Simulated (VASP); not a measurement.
# CsFe2As2 (I4/mmm) in VASP: a series of runs, part 2 of 2

VASP 6.6.1.

## (3) Relaxation of the atoms, PBE, collinear spin, ferromagnetic start, 21.59 Å³/atom (strain = 0.0)

Contents of INCAR:

```
SYSTEM = CsFe2As2
  PREC = Accurate
  ENCUT = 520
  EDIFF = 1E-7
  ISMEAR = -1
  SIGMA = 0.05
  LREAL = .False.
  LASPH = .True.
  NELM = 100
  ALGO = Fast
  ISIF = 2
  LWAVE = .False.
  LCHARG = .False.
  ISPIN = 2
  MAGMOM = 0 0 0 3 3
  LORBIT = 11
  LMAXMIX = 4
  GGA = PE
  IBRION = 2
  NSW = 60
  EDIFFG = -0.01
```

Contents of KPOINTS:

```
regular mesh
0
Gamma
  7 7 7
  0 0 0
```

Contents of POSCAR:

```
CsFe2As2
1.0
   -1.8358357573      1.8358357573      8.0064421533
    1.8358357573     -1.8358357573      8.0064421533
    1.8358357573      1.8358357573     -8.0064421533
Cs As Fe
1 2 2
Direct
    0.0000000000      0.0000000000      0.0000000000
    0.3443678800      0.3443678800      0.0000000000
    0.6556321200      0.6556321200      0.0000000000
    0.2500000000      0.7500000000      0.5000000000
    0.7500000000      0.2500000000      0.5000000000
```

Potentials or basis: VASP PAW PBE potentials, release 64 (Cs_sv, As, Fe).

Launch:

```console
$ cat potpaw_PBE.64/Cs_sv/POTCAR potpaw_PBE.64/As/POTCAR potpaw_PBE.64/Fe/POTCAR > POTCAR
$ mpirun -np 1 vasp_std > vasp.out
```

OUTCAR:

```text
SYSTEM = CsFe2As2
   PREC = Accurate
   ENCUT = 520
   EDIFF = 1E-7
   ISMEAR = -1
   LREAL = .False.
   LASPH = .True.
   NELM = 100
   ISIF = 2
   ISPIN = 2
   LORBIT = 11
   GGA = PE
   IBRION = 2
   NSW = 60
   EDIFFG = -0.01

 ion  position               nearest neighbor table
   1  0.000  0.000  0.000-
   2  0.344  0.344  0.000-   4 2.38   5 2.38   4 2.38   5 2.38
   3  0.656  0.656  0.000-   4 2.38   5 2.38   4 2.38   5 2.38
   4  0.250  0.750  0.500-   3 2.38   2 2.38   2 2.38   3 2.38   5 2.60   5 2.60   5 2.60   5 2.60

   5  0.750  0.250  0.500-   3 2.38   2 2.38   2 2.38   3 2.38   4 2.60   4 2.60   4 2.60   4 2.60

  LATTYP: Found a body centered tetragonal cell.
 ALAT       =     3.6716715146
 C/A-ratio  =     4.3611974118

  Lattice vectors:

 A1 = (  -1.8358357573,   1.8358357573,   8.0064421533)
 A2 = (   1.8358357573,  -1.8358357573,   8.0064421533)
 A3 = (   1.8358357573,   1.8358357573,  -8.0064421533)

Analysis of symmetry for initial positions (statically):
=====================================================================
 Subroutine PRICEL returns:
 Original cell was already a primitive cell.

 Routine SETGRP: Setting up the symmetry group for a
 body centered tetragonal supercell.

 Subroutine GETGRP returns: Found 16 space group operations
 (whereof 16 operations were pure point group operations)
 out of a pool of 16 trial point group operations.

The static configuration has the point symmetry D_4h.

Analysis of symmetry for dynamics (positions and initial velocities):
[... 262 lines left out ...]
  ---------------------------------------------------
  ext. energy  EPLUGINS =         0.00000000
  ---------------------------------------------------
  free energy    TOTEN  =       -28.02544730 eV

  energy without entropy =      -27.99539592  energy(sigma->0) =      -28.01042161

 E-fermi :   4.4594     XC(G=0): -10.0667

 val. band max:        4.4578738667   @ k =   0.4286   0.2857   0.1429
 cond. band min:       4.4618569235   @ k =  -0.1429  -0.2857   0.1429
 fundamental gap:      0.0039830568
 Fermi energy:         4.4594094529

 spin component 1

 k-point     1 :       0.0000    0.0000    0.0000
  band No.  band energies     occupation
      1     -18.4941      1.00000
      2      -7.7523      1.00000
      3      -7.0136      1.00000
      4      -4.7758      1.00000
      5      -4.4240      1.00000
      6      -4.4240      1.00000
[... 637 lines left out ...]
     23       7.7028      0.00000
     24       8.7945      0.00000

 [... further k-points ...]

 spin component 2

 k-point     1 :       0.0000    0.0000    0.0000
  band No.  band energies     occupation
      1     -18.5031      1.00000
      2      -7.8157      1.00000
      3      -7.0905      1.00000
      4      -4.7846      1.00000
      5      -4.4320      1.00000
      6      -4.4320      1.00000
[... 671 lines left out ...]
  FREE ENERGIE OF THE ION-ELECTRON SYSTEM (eV)
  ---------------------------------------------------
  free  energy   TOTEN  =       -28.0254472987 eV

  energy  without entropy=      -27.9953959235  energy(sigma->0) =      -28.01042161

 reached required accuracy - stopping structural energy minimisation

 total charge

# of ion       s       p       d       tot
------------------------------------------
    1        1.837   4.686   0.071   6.594
    2        1.228   1.556   0.065   2.849
    3        1.228   1.556   0.065   2.849
    4        0.435   0.521   6.396   7.353
    5        0.435   0.521   6.396   7.353
--------------------------------------------------
tot          5.164   8.840  12.992  26.996

 magnetization (x)

# of ion       s       p       d       tot
------------------------------------------
    1       -0.002  -0.006  -0.002  -0.010
    2       -0.002  -0.091   0.001  -0.092
    3       -0.002  -0.091   0.001  -0.092
    4        0.005   0.001   1.060   1.066
    5        0.005   0.001   1.060   1.066
--------------------------------------------------
tot          0.006  -0.187   2.120   1.938
```

CONTCAR:

```text
CsFe2As2
   1.00000000000000
    -1.8358357572999999    1.8358357572999999    8.0064421533000001
     1.8358357572999999   -1.8358357572999999    8.0064421533000001
     1.8358357572999999    1.8358357572999999   -8.0064421533000001
  Cs              As              Fe
     1     2     2
Direct
     0.0000000000000000    0.0000000000000000    0.0000000000000000
     0.3412375388809533    0.3412375388809533    0.0000000000000000
     0.6587624611190467    0.6587624611190467    0.0000000000000000
     0.2500000000000000    0.7500000000000000    0.5000000000000000
     0.7500000000000000    0.2500000000000000    0.5000000000000000

  0.00000000E+00  0.00000000E+00  0.00000000E+00
  0.00000000E+00  0.00000000E+00  0.00000000E+00
  0.00000000E+00  0.00000000E+00  0.00000000E+00
  0.00000000E+00  0.00000000E+00  0.00000000E+00
  0.00000000E+00  0.00000000E+00  0.00000000E+00
```

It took 18 min on 1 thread of Intel Xeon 6975P-C (Granite Rapids), shared host; peak memory 0.9 GiB.

What came out:

```yaml
Free_energy: -28.0254 eV
Energy_gained_by_relaxing: 5.3 meV/atom
Ionic_steps: 3
Pressure_after_relaxing: 1.5 GPa
Largest_force_after_relaxing: 0.005 eV/Å
Band_gap_on_the_k_mesh: none (metal or under the smearing width)
Net_moment: 1.82 μB per cell
Site_moments: Cs -0.01; As -0.09; Fe +1.07 μB
Valence_electrons_inside_the_program's_atomic_spheres: Cs 6.59; As 2.85; Fe 7.35
```

Caveat: only a ferromagnetic start was run, and an antiferromagnetic order may lie lower in energy.

## (4) Band structure, PBEsol, collinear spin, ferromagnetic start

POSCAR is that of step 3.

Contents of INCAR.step1:

```
SYSTEM = CsFe2As2
  ALGO = Fast
  EDIFF = 1E-6
  ENCUT = 520
  GGA = PS
  ISIF = 2
  ISMEAR = -1
  ISPIN = 2
  LASPH = .True.
  LCHARG = .True.
  LMAXMIX = 4
  LORBIT = 11
  LREAL = .False.
  LWAVE = .False.
  MAGMOM = 0 0 0 3 3
  NELM = 150
  PREC = Accurate
  SIGMA = 0.05
```

Contents of KPOINTS.step1:

```
k-points
0
Gamma
  7 7 7
  0 0 0
```

Contents of INCAR.step2:

```
SYSTEM = CsFe2As2
  ALGO = Fast
  EDIFF = 1E-6
  ENCUT = 520
  GGA = PS
  ICHARG = 11
  ISIF = 2
  ISMEAR = 0
  ISPIN = 2
  LASPH = .True.
  LCHARG = .False.
  LMAXMIX = 4
  LORBIT = 11
  LREAL = .False.
  LWAVE = .False.
  MAGMOM = 0 0 0 3 3
  NELM = 150
  PREC = Accurate
  SIGMA = 0.05
```

Contents of KPOINTS.step2:

```
path GXYSGZS1NPY1Z,XP
20
line-mode
reciprocal
 0.0000000000  0.0000000000  0.0000000000  G
-0.5000000000  0.5000000000  0.0000000000  X

-0.5000000000  0.5000000000  0.0000000000  X
-0.5000000000  0.5000000000 -0.0262880585  Y

-0.5000000000  0.5000000000 -0.0262880585  Y
-0.2631440293  0.2631440293 -0.2631440293  S

-0.2631440293  0.2631440293 -0.2631440293  S
 0.0000000000  0.0000000000  0.0000000000  G

 0.0000000000  0.0000000000  0.0000000000  G
 0.5000000000  0.5000000000 -0.5000000000  Z

 0.5000000000  0.5000000000 -0.5000000000  Z
 0.2631440293  0.7368559707 -0.7368559707  S1

 0.2631440293  0.7368559707 -0.7368559707  S1
 0.0000000000  0.5000000000 -0.5000000000  N

 0.0000000000  0.5000000000 -0.5000000000  N
-0.2500000000  0.7500000000 -0.2500000000  P

-0.2500000000  0.7500000000 -0.2500000000  P
 0.0262880585  0.9737119415 -0.5000000000  Y1

 0.0262880585  0.9737119415 -0.5000000000  Y1
 0.5000000000  0.5000000000 -0.5000000000  Z

-0.5000000000  0.5000000000  0.0000000000  X
-0.2500000000  0.7500000000 -0.2500000000  P
```

Launch:

```console
$ cat potpaw_PBE.64/Cs_sv/POTCAR potpaw_PBE.64/As/POTCAR potpaw_PBE.64/Fe/POTCAR > POTCAR
$ cp INCAR.step1 INCAR
$ cp KPOINTS.step1 KPOINTS
$ mpirun -np 1 vasp_std > vasp.out
$ cp INCAR.step2 INCAR
$ cp KPOINTS.step2 KPOINTS
$ mpirun -np 1 vasp_std > vasp.out
```

It took 52 min on 1 thread of AMD EPYC 9R45 (Zen 5), shared host; peak memory 1.4 GiB.

Results (log left out):

```yaml
Band_gap_along_the_path: none (metal or under the smearing width)
Net_moment: 1.98 μB per cell
```

Caveat: the log is that of the step along the path at fixed density, whose energy, stress, charges and moments have no meaning; the PAW data sets were made with another functional, which shifts forces and pressure a little; spin-orbit coupling is left out, which moves the levels of the heavy elements; only a ferromagnetic start was run, and an antiferromagnetic order may lie lower in energy.
